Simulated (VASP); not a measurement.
# YSn3 (Pm-3m) in VASP: relaxation of volume and atoms at fixed shape with PBEsol

Aim: the relaxation of volume and atoms at fixed shape of YSn3 with PBEsol.

All numbers are computed with VASP 6.6.1; they aren't measurements. Logs are shortened: lines on timing, memory, paths and dates and some standing lists are left out, and cuts for length are marked.

## 1. The cell of the first run

Symmetry: Pm-3m, No. 221, cubic system. Conventional cell: a = 4.666 Å, b = 4.666 Å, c = 4.666 Å, α = 90.00°, β = 90.00°, γ = 90.00°. Within 4.3 Å of Y (site symmetry m-3m) lie 12 Sn at 3.30 Å. Sn (site symmetry 4/mmm) has 4 Y at 3.30 Å and 8 Sn at 3.30 Å within 4.3 Å.

## 2. Relaxation of volume and atoms at fixed shape, PBEsol

File INCAR:

```
ALGO = Normal
EDIFF = 1E-6
EDIFFG = -0.03
ENCUT = 600
GGA = PS
IBRION = 2
ISIF = 8
ISMEAR = -1
LASPH = True
LCHARG = False
LREAL = False
LWAVE = False
NELM = 80
NSW = 60
PREC = Accurate
SIGMA = 0.1
```

File KPOINTS:

```
k-points
0
Gamma
  9 9 9
```

File POSCAR:

```
YSn3
1.0
    4.6660000000      0.0000000000      0.0000000000
    0.0000000000      4.6660000000      0.0000000000
    0.0000000000      0.0000000000      4.6660000000
Y Sn
1 3
Direct
    0.0000000000      0.0000000000      0.0000000000
    0.0000000000      0.5000000000      0.5000000000
    0.5000000000      0.0000000000      0.5000000000
    0.5000000000      0.5000000000      0.0000000000
```

Potentials or basis: VASP PAW PBE potentials, release 64 (Y_sv, Sn_d).

Command:

```
$ cat potpaw_PBE.64/Y_sv/POTCAR potpaw_PBE.64/Sn_d/POTCAR > POTCAR
$ mpirun -np 1 vasp_std > vasp.out
```

OUTCAR:

```text
EDIFF = 1E-6
   EDIFFG = -0.03
   ENCUT = 600
   GGA = PS
   IBRION = 2
   ISIF = 8
   ISMEAR = -1
   LASPH = True
   LREAL = False
   NELM = 80
   NSW = 60
   PREC = Accurate

 ion  position               nearest neighbor table
   1  0.000  0.000  0.000-   2 3.30   3 3.30   4 3.30   2 3.30   3 3.30   2 3.30   4 3.30   2 3.30
                             3 3.30   4 3.30   3 3.30   4 3.30
   2  0.000  0.500  0.500-   1 3.30   3 3.30   4 3.30   1 3.30   4 3.30   1 3.30   3 3.30   1 3.30
                             3 3.30   4 3.30   4 3.30   3 3.30
   3  0.500  0.000  0.500-   1 3.30   2 3.30   4 3.30   1 3.30   4 3.30   2 3.30   4 3.30   4 3.30
                             1 3.30   2 3.30   1 3.30   2 3.30
   4  0.500  0.500  0.000-   1 3.30   2 3.30   3 3.30   2 3.30   3 3.30   1 3.30   3 3.30   3 3.30
                             1 3.30   2 3.30   2 3.30   1 3.30

  LATTYP: Found a simple cubic cell.
 ALAT       =     4.6660000000

  Lattice vectors:

 A1 = (   4.6660000000,   0.0000000000,   0.0000000000)
 A2 = (   0.0000000000,   4.6660000000,   0.0000000000)
 A3 = (   0.0000000000,   0.0000000000,   4.6660000000)

Analysis of symmetry for initial positions (statically):
=====================================================================
 Subroutine PRICEL returns:
 Original cell was already a primitive cell.

 Routine SETGRP: Setting up the symmetry group for a
 simple cubic supercell.

 Subroutine GETGRP returns: Found 48 space group operations
 (whereof 48 operations were pure point group operations)
 out of a pool of 48 trial point group operations.

The static configuration has the point symmetry O_h .

Analysis of symmetry for dynamics (positions and initial velocities):
=====================================================================
 Subroutine PRICEL returns:
 Original cell was already a primitive cell.

 Routine SETGRP: Setting up the symmetry group for a
 simple cubic supercell.

 Subroutine GETGRP returns: Found 48 space group operations
 (whereof 48 operations were pure point group operations)
 out of a pool of 48 trial point group operations.

The dynamic configuration has the point symmetry O_h .

 Subroutine INISYM returns: Found 48 space group operations
 (whereof 48 operations are pure point group operations),
 and found     1 'primitive' translations

----------------------------------------------------------------------------------------

                                     Primitive cell

  volume of cell :     101.5861

  direct lattice vectors                    reciprocal lattice vectors
     4.666000000  0.000000000  0.000000000     0.214316331  0.000000000  0.000000000
     0.000000000  4.666000000  0.000000000     0.000000000  0.214316331  0.000000000
     0.000000000  0.000000000  4.666000000     0.000000000  0.000000000  0.214316331

  length of vectors
     4.666000000  4.666000000  4.666000000     0.214316331  0.214316331  0.214316331

  position of ions in fractional coordinates (direct lattice)
     0.000000000  0.000000000  0.000000000
     0.000000000  0.500000000  0.500000000
     0.500000000  0.000000000  0.500000000
     0.500000000  0.500000000  0.000000000

  ion indices of the primitive-cell ions
   primitive index   ion index
                 1           1
                 2           2
                 3           3
                 4           4

----------------------------------------------------------------------------------------

 KPOINTS: k-points

Automatic generation of k-mesh.
 Grid dimensions read from file:
 generate k-points for:    9    9    9

 Generating k-lattice:

  Cartesian coordinates                     Fractional coordinates (reciprocal lattice)
     0.023812926  0.000000000  0.000000000     0.111111111  0.000000000  0.000000000
     0.000000000  0.023812926  0.000000000     0.000000000  0.111111111  0.000000000
     0.000000000  0.000000000  0.023812926     0.000000000  0.000000000  0.111111111

  Length of vectors
     0.023812926  0.023812926  0.023812926

  Shift w.r.t. Gamma in fractional coordinates (k-lattice)
     0.000000000  0.000000000  0.000000000

 Subroutine IBZKPT returns following result:
 ===========================================

 Found     35 irreducible k-points:

 Following reciprocal coordinates:
            Coordinates               Weight
  0.000000  0.000000  0.000000      1.000000
  0.111111  0.000000  0.000000      6.000000
  0.222222  0.000000  0.000000      6.000000
  0.333333  0.000000  0.000000      6.000000
  0.444444  0.000000  0.000000      6.000000
  0.111111  0.111111  0.000000     12.000000
[... 16 lines left out ...]
  0.333333  0.333333  0.111111     24.000000
  0.444444  0.333333  0.111111     48.000000
 [... further k-points ...]
   k-points           NKPTS =     35   k-points in BZ     NKDIM =     35   number of bands    NBANDS=     31
   number of dos      NEDOS =    301   number of ions     NIONS =      4
   total plane-waves  NPLWV =  64000
   dimension x,y,z NGX =    40 NGY =   40 NGZ =   40
   dimension x,y,z NGXF=    80 NGYF=   80 NGZF=   80
   ions per type =               1   3
   NGX,Y,Z   is equivalent  to a cutoff of  14.25, 14.25, 14.25 a.u.
   NGXF,Y,Z  is equivalent  to a cutoff of  28.50, 28.50, 28.50 a.u.
 SYSTEM =  unknown system
   PREC   = accura    normal or accurate (medium, high low for compatibility)
   ISTART =      0    job   : 0-new  1-cont  2-samecut
   ICHARG =      2    charge: 1-file 2-atom 10-const
   ISPIN  =      1    spin polarized calculation?
   LNONCOLLINEAR =      F non collinear calculations
   LSORBIT =      F    spin-orbit coupling
   LASPH  =      T    aspherical Exc in radial PAW
   ENCUT  =  600.0 eV  44.10 Ry    6.64 a.u.   9.32  9.32  9.32*2*pi/ulx,y,z
   NELM   =     80;   NELMIN=  2; NELMDL= -5     # of ELM steps
   EDIFF  = 0.1E-05   stopping-criterion for ELM
   LREAL  =      F    real-space projection
   EDIFFG = -.3E-01   stopping-criterion for IOM
   NSW    =     60    number of steps for IOM
   IBRION =      2    ionic relax: 0-MD 1-quasi-New 2-CG
   NFREE  =      1    steps in history (QN), initial steepest desc. (CG)
   ISIF   =      8    stress and relaxation
   ISYM   =      2    0-nonsym 1-usesym 2-fastsym
   POTIM  = 0.5000    time-step for ionic-motion
   TEBEG  =    0.0;   TEEND  =   0.0 temperature during run
   PSTRESS=    0.0 pullay stress
   NELECT =      53.0000    total number of electrons
   NUPDOWN=      -1.0000    fix difference up-down
   EMIN   =  10.00;   EMAX   =-10.00  energy-range for DOS
   EFERMI =   0.00;   METHOD = LEGACY
   ISMEAR =    -1;   SIGMA  =   0.10  broadening in eV -4-tet -1-fermi 0-gaus
   EFERMI_NEDOS =   21; number of points for ismear=-14 and -15
   IALGO  =     38    algorithm
   IMIX   =      4    mixing-type and parameters
     AMIX     =   0.40;   BMIX     =  1.00
     AMIX_MAG =   1.60;   BMIX_MAG =  1.00
  volume/ion in A,a.u.               =      25.40       171.38
  Fermi-wavevector in a.u.,A,eV,Ry     =   1.317919  2.490506 23.632102  1.736910
  Thomas-Fermi vector in A             =   2.447926
   LORBIT       =      0    0 simple, 1 ext, 2 COOP (PROOUT), +10 PAW based schemes
   GGA     = PS    functional components
   LHFCALC =     F    Hartree Fock is set to
   AEXX    =    0.0000 exact exchange contribution
   IVDW    =     0    specifies the selected vdW correction
   LEPSILON=     F    determine dielectric tensor
   LRPA    =     F    only Hartree local field effects (RPA)
 conjugate gradient relaxation of ions
 non-spin polarized calculation
  energy-cutoff  :      600.00
  volume of cell :      101.59
 maximum number of plane-waves:      3422
 NGX is ok and might be reduce to    40
   NGX = 19   NGY = 19   NGZ = 19

--------------------------------------- Ionic step        1  -------------------------------------------

 number of electron      52.9999984 magnetization

 Free energy of the ion-electron system (eV)
  ---------------------------------------------------
  ext. energy  EPLUGINS =         0.00000000
  ---------------------------------------------------
  free energy    TOTEN  =       -21.63252857 eV

  energy without entropy =      -21.56467273  energy(sigma->0) =      -21.59860065

------------------------ aborting loop because EDIFF is reached ----------------------------------------

  FORCE on cell =-STRESS in cart. coord.  units (eV):
  Direction    XX          YY          ZZ          XY          YZ          ZX
  --------------------------------------------------------------------------------------
  -------------------------------------------------------------------------------------
  Total       -0.5372865     -0.5372865     -0.5372865     -0.0000000      0.0000000     -0.0000000
  in kB       -8.4738802     -8.4738802     -8.4738802     -0.0000000      0.0000000     -0.0000000
  external PRESSURE =      -8.4738802 kB  Pullay stress =       0.0000000 kB
[... 61 lines left out ...]
  energy  without entropy=      -21.5686501894  energy(sigma->0) =      -21.60202349

--------------------------------------- Ionic step        3  -------------------------------------------

 number of electron      52.9999978 magnetization

 Free energy of the ion-electron system (eV)
  ---------------------------------------------------
  ext. energy  EPLUGINS =         0.00000000
  ---------------------------------------------------
  free energy    TOTEN  =       -21.63614336 eV

  energy without entropy =      -21.56904243  energy(sigma->0) =      -21.60259289

 E-fermi :   8.1324     XC(G=0): -10.8279

 val. band max:        8.1280640494   @ k =   0.4444   0.2222   0.1111
 cond. band min:       8.1726127756   @ k =   0.4444   0.4444   0.0000
 fundamental gap:      0.0445487263
 Fermi energy:         8.1324182702

 k-point     1 :       0.0000    0.0000    0.0000
  band No.  band energies     occupation
      1     -35.0282      2.00000
      2     -15.0699      2.00000
      3     -15.0699      2.00000
      4     -15.0699      2.00000
      5     -13.4586      2.00000
      6     -13.4586      2.00000
[... 805 lines left out ...]
     30       9.9604      0.00000
     31      10.6618      0.00000

 [... further k-points ...]

------------------------ aborting loop because EDIFF is reached ----------------------------------------

  FORCE on cell =-STRESS in cart. coord.  units (eV):
  Direction    XX          YY          ZZ          XY          YZ          ZX
  --------------------------------------------------------------------------------------
  -------------------------------------------------------------------------------------
  Total       -0.0015615     -0.0015615     -0.0015615     -0.0000000      0.0000000     -0.0000000
  in kB       -0.0249595     -0.0249595     -0.0249595     -0.0000000      0.0000000     -0.0000000
  external PRESSURE =      -0.0249595 kB  Pullay stress =       0.0000000 kB
[... 19 lines left out ...]
  FREE ENERGIE OF THE ION-ELECTRON SYSTEM (eV)
  ---------------------------------------------------
  free  energy   TOTEN  =       -21.6361433557 eV

  energy  without entropy=      -21.5690424270  energy(sigma->0) =      -21.60259289

 reached required accuracy - stopping structural energy minimisation
```

Wall time 4.6 min (1 thread of Intel Xeon Platinum 8488C (Sapphire Rapids), shared host); peak memory 0.33 GiB.

What came out:

```yaml
Free_energy: -21.6361 eV
Relaxed_volume: 25.06 Å³/atom
Relaxed_cell: a = 4.645 Å, b = 4.645 Å, c = 4.645 Å, α = 90.00°, β = 90.00°, γ = 90.00°
Space_group_after_relaxing_to_0.1_Å: Pm-3m (No. 221)
Energy_gained_by_relaxing: 0.9 meV/atom
Ionic_steps: 3
Pressure_after_relaxing: 0.0 GPa
Band_gap_on_the_k_mesh: zero (an odd number of electrons rules out a gap without spin polarisation)
```

Step by step:
| step | energy change (eV) | largest force (eV/Å) | pressure (GPa) | volume (Å³) |
| --- | --- | --- | --- | --- |
| 1 | 0.0000 | 0.0000 | -0.85 | 101.59 |
| 2 | -0.0029 | 0.0000 | 0.40 | 99.62 |
| 3 | -0.0036 | 0.0000 | 0.00 | 100.23 |

Final structure:
```
CELL_PARAMETERS angstrom
4.64517 0.00000 0.00000
0.00000 4.64517 0.00000
0.00000 0.00000 4.64517
ATOMIC_POSITIONS crystal
Y 0.00000 0.00000 0.00000
Sn 0.00000 0.50000 0.50000
Sn 0.50000 0.00000 0.50000
Sn 0.50000 0.50000 0.00000
```

Levels at points of the mesh, in eV from the Fermi level:
```csv
k point,band 23,band 24,band 25,band 26,band 27,band 28,band 29,band 30
"(0.00, 0.00, 0.00)",-3.21,-3.21,-3.21,1.22,1.22,1.22,1.26,1.85
```

Caveat: the PAW data sets were made with another functional, which shifts forces and pressure a little; spin-orbit coupling is left out, which moves the levels of the heavy elements.

The gap in the log of VASP goes by the Fermi energy; the results here count the filled bands.